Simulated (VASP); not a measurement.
# Band gap of Cu2O (Cuprite): cutoff, mesh and cell, part 2 of 2

How far does the LDA gap of Cu2O (Cuprite) depend on cutoff, mesh and cell? The starting structure is a measured crystal structure from the Crystallography Open Database. Cell and atoms stay as given unless a step says otherwise.

VASP 6.6.1.

Results so far: reference 0.529 eV; cell and atoms relaxed by LDA 0.691 eV; no band path 0.530 eV.

**5. Bands with a cutoff of 640 eV**

Level of this step: LDA; plane waves and PAW (Cu, O) (VASP).

Against step 2 the input has ENCUT = 640.

INCAR reads:

```
SYSTEM = Cu2O
PREC = Accurate
ENCUT = 640
EDIFF = 1E-06
NELM = 100
ISMEAR = 0
SIGMA = 0.03
LREAL = .FALSE.
ALGO = Normal
GGA = CA
NBANDS = 44
LORBIT = 11
LWAVE = .FALSE.
LCHARG = .FALSE.
KPAR = 4
LASPH = .TRUE.
```

POSCAR reads:

```
Cu2O
1.0
    4.2696000000      0.0000000000      0.0000000000
    0.0000000000      4.2696000000      0.0000000000
    0.0000000000      0.0000000000      4.2696000000
Cu O
4 2
Direct
    0.7500000000      0.2500000000      0.7500000000
    0.2500000000      0.7500000000      0.7500000000
    0.7500000000      0.7500000000      0.2500000000
    0.2500000000      0.2500000000      0.2500000000
    0.5000000000      0.5000000000      0.5000000000
    0.0000000000      0.0000000000      0.0000000000
```

KPOINTS reads:

```
Automatic mesh
0
Gamma
6 6 6
0 0 0
```

KPOINTS_OPT reads:

```
Line mode
8
Line-mode
Reciprocal
  0.00000000   0.00000000   0.00000000 GAMMA
  0.00000000   0.50000000   0.00000000 X

  0.00000000   0.50000000   0.00000000 X
  0.50000000   0.50000000   0.00000000 M

  0.50000000   0.50000000   0.00000000 M
  0.00000000   0.00000000   0.00000000 GAMMA

  0.00000000   0.00000000   0.00000000 GAMMA
  0.50000000   0.50000000   0.50000000 R

  0.50000000   0.50000000   0.50000000 R
  0.00000000   0.50000000   0.00000000 X

  0.50000000   0.50000000   0.00000000 M
  0.50000000   0.50000000   0.50000000 R
```

Potentials, in the order of the species: Cu and O (LDA family, release 64).

On the command line:

```
$ mpirun -np 4 vasp_std
```

Output:

```text
[... set-up lines as in an earlier step ...]
 entering main loop
       N       E                     dE             d eps       ncg     rms          rms(c)
DAV:   1     0.595842011903E+03    0.59584E+03   -0.26652E+04  1788   0.236E+03
DAV:   2     0.784387344408E+02   -0.51740E+03   -0.47613E+03  1760   0.456E+02
DAV:   3    -0.311683130830E+02   -0.10961E+03   -0.10139E+03  1848   0.213E+02
DAV:   4    -0.384757229807E+02   -0.73074E+01   -0.71790E+01  2580   0.665E+01
[...]
DAV:  12    -0.324764494596E+02    0.43884E-04   -0.19777E-04  2432   0.159E-01    0.134E-02
DAV:  13    -0.324764506424E+02   -0.11828E-05   -0.36932E-05  2580   0.690E-02    0.541E-03
DAV:  14    -0.324764503365E+02    0.30587E-06   -0.24807E-06  1344   0.255E-02
   1 F= -.32476450E+02 E0= -.32476450E+02  d E =-.340538E-17
 Start KPOINTS_OPT (optional k-point list driver)
k-point batch [1-20\48]
       N       E                     dE             ncg
DAV:   1     0.125100521753E+05   -0.12285E+05     1820
DAV:   2     0.252019310019E+04   -0.99899E+04     1760
DAV:   3     0.413097425894E+03   -0.21071E+04     1840
DAV:   4     0.262858385183E+03   -0.15024E+03     2400
[...]
DAV:   8     0.260658728117E+03   -0.44333E-04     2048
DAV:   9     0.260658725938E+03   -0.21793E-05     1624
DAV:  10     0.260658725698E+03   -0.23944E-06     1244
[...]
k-point batch [41-48\48]
       N       E                     dE             ncg
DAV:   1     0.275152578990E+05   -0.11665E+05      732
DAV:   2     0.235311612455E+05   -0.39841E+04      704
DAV:   3     0.227141018227E+05   -0.81706E+03      776
DAV:   4     0.226620684438E+05   -0.52033E+02      936
[...]
DAV:   8     0.226612840826E+05   -0.27245E-04      708
DAV:   9     0.226612840810E+05   -0.16807E-05      656
DAV:  10     0.226612840808E+05   -0.13896E-06      504
```

Wall time 1.8 min (4 MPI ranks of AMD EPYC 7R43, shared host); peak memory 0.93 GiB; 6.9 min of CPU time.

From OUTCAR (step 5):

```text
  Total       -3.9989291     -3.9989291     -3.9989291      0.0000000     -0.0000000      0.0000000
  in kB      -82.3176028    -82.3176028    -82.3176028      0.0000000     -0.0000000      0.0000000
  external PRESSURE =     -82.3176028 kB  Pullay stress =       0.0000000 kB

 POSITION                                       TOTAL-FORCE (eV/Angst)
 -----------------------------------------------------------------------------------
      3.20220      1.06740      3.20220         0.000000      0.000000      0.000000
      1.06740      3.20220      3.20220        -0.000000     -0.000000     -0.000000
      3.20220      3.20220      1.06740         0.000000      0.000000     -0.000000
      1.06740      1.06740      1.06740         0.000000     -0.000000      0.000000
      2.13480      2.13480      2.13480        -0.000000      0.000000      0.000000
      0.00000      0.00000      0.00000        -0.000000      0.000000     -0.000000
 -----------------------------------------------------------------------------------
    total drift:                                0.000000      0.000000      0.000000

  FREE ENERGIE OF THE ION-ELECTRON SYSTEM (eV)
  ---------------------------------------------------
  free  energy   TOTEN  =       -32.4764503365 eV

  energy  without entropy=      -32.4764503365  energy(sigma->0) =      -32.47645034

[... 1 part as in an earlier step ...]

[... 2 further parts left out ...]
[key lines of the parts left out:]
E-fermi :   4.5317
```

With a cutoff of 640 eV the gap is 0.529 eV, +0.000 eV from the reference.

**6. Bands with an 8×8×8 mesh**

Against step 2 the input has an 8×8×8 mesh.

INCAR, as its differences from that of step 5:

```diff
@@ -2,3 +2,3 @@
 PREC = Accurate
-ENCUT = 640
+ENCUT = 460
 EDIFF = 1E-06
```

POSCAR is that of step 5.

KPOINTS reads:

```
Automatic mesh
0
Gamma
8 8 8
0 0 0
```

KPOINTS_OPT is that of step 5.

On the command line:

```
$ mpirun -np 4 vasp_std
```

Output:

```text
[... set-up lines as in an earlier step ...]
 entering main loop
       N       E                     dE             d eps       ncg     rms          rms(c)
DAV:   1     0.534143186306E+03    0.53414E+03   -0.21724E+04  3120   0.184E+03
DAV:   2     0.570331646452E+02   -0.47711E+03   -0.43910E+03  3088   0.391E+02
DAV:   3    -0.332482658375E+02   -0.90281E+02   -0.84292E+02  3336   0.183E+02
DAV:   4    -0.384924557874E+02   -0.52442E+01   -0.51725E+01  4316   0.546E+01
[...]
DAV:  12    -0.324764955677E+02    0.51836E-04   -0.22240E-04  4312   0.160E-01    0.135E-02
DAV:  13    -0.324764970433E+02   -0.14757E-05   -0.40154E-05  4460   0.711E-02    0.572E-03
DAV:  14    -0.324764966928E+02    0.35056E-06   -0.28591E-06  2504   0.271E-02
   1 F= -.32476497E+02 E0= -.32476497E+02  d E =-.877135E-18
 Start KPOINTS_OPT (optional k-point list driver)
k-point batch [1-35\48]
       N       E                     dE             ncg
DAV:   1     0.196134655230E+05   -0.17265E+05     3112
DAV:   2     0.362530504493E+04   -0.15988E+05     3088
DAV:   3     0.645465582370E+03   -0.29798E+04     3336
DAV:   4     0.471577565139E+03   -0.17389E+03     4140
[...]
DAV:   8     0.469285536440E+03   -0.83215E-04     3472
DAV:   9     0.469285532121E+03   -0.43191E-05     2692
DAV:  10     0.469285531499E+03   -0.62167E-06     2068
k-point batch [36-48\48]
       N       E                     dE             ncg
DAV:   1     0.341783984766E+05   -0.13940E+05     1160
DAV:   2     0.282620892034E+05   -0.59163E+04     1144
DAV:   3     0.271491679317E+05   -0.11129E+04     1228
DAV:   4     0.270861810732E+05   -0.62987E+02     1524
[...]
DAV:   8     0.270853138740E+05   -0.34981E-04     1280
DAV:   9     0.270853138722E+05   -0.18277E-05      996
DAV:  10     0.270853138719E+05   -0.26026E-06      712
```

The job ended after 80 s (4 MPI ranks; peak memory 0.84 GiB).

From OUTCAR (step 6):

```text
  Total       -4.2628053     -4.2628053     -4.2628053      0.0000000     -0.0000000      0.0000000
  in kB      -87.7494725    -87.7494725    -87.7494725      0.0000000     -0.0000000      0.0000000
  external PRESSURE =     -87.7494725 kB  Pullay stress =       0.0000000 kB

 POSITION                                       TOTAL-FORCE (eV/Angst)
 -----------------------------------------------------------------------------------
      3.20220      1.06740      3.20220        -0.000000      0.000000      0.000000
      1.06740      3.20220      3.20220        -0.000000     -0.000000     -0.000000
      3.20220      3.20220      1.06740        -0.000000      0.000000      0.000000
      1.06740      1.06740      1.06740         0.000000     -0.000000      0.000000
      2.13480      2.13480      2.13480         0.000000     -0.000000     -0.000000
      0.00000      0.00000      0.00000         0.000000      0.000000     -0.000000
 -----------------------------------------------------------------------------------
    total drift:                                0.000000      0.000000      0.000000

  FREE ENERGIE OF THE ION-ELECTRON SYSTEM (eV)
  ---------------------------------------------------
  free  energy   TOTEN  =       -32.4764966928 eV

  energy  without entropy=      -32.4764966928  energy(sigma->0) =      -32.47649669

[... 1 part as in an earlier step ...]

[... 2 further parts left out ...]
[key lines of the parts left out:]
E-fermi :   4.5326
```

With an 8×8×8 mesh the gap is 0.529 eV, +0.000 eV from the reference.

**7. All runs side by side**

```
                          run  gap (eV)  change (eV)  core minutes
                    reference     0.529            -           2.2
cell and atoms relaxed by LDA     0.691        0.161          3.87
                 no band path      0.53          0.0          1.47
           a cutoff of 640 eV     0.529          0.0           7.0
                an 8×8×8 mesh     0.529          0.0          5.33
```

Core minutes are wall time times ranks of the run shown, on a shared host.

**8. Outcome**

* reference gap: 0.529 eV
* gap with cell and atoms relaxed by LDA: 0.691 eV
* gap with no band path: 0.530 eV
* gap with a cutoff of 640 eV: 0.529 eV
* gap with an 8×8×8 mesh: 0.529 eV

**Reading.** Among the runs that read a gap along the path, the one with cell and atoms relaxed by LDA moves it most, by +0.161 eV. On finer settings it changes by +0.000 eV with a cutoff of 640 eV and +0.000 eV with an 8×8×8 mesh. The functional's own error isn't tested here. Further runs on this material are not shown.

[Lines on the potential files, build, host, timing and source positions are cut from VASP's logs without a mark.]

[Logs are printed without paths, hosts, clocks, repeated set-up lines and the standing remarks that a program may print on its own settings, such as how far it seeks lower states.]

[Hosts, paths, dates, database ids (printed as entryN), source tags and the programs' standing remarks are cut or masked in the printed files.]
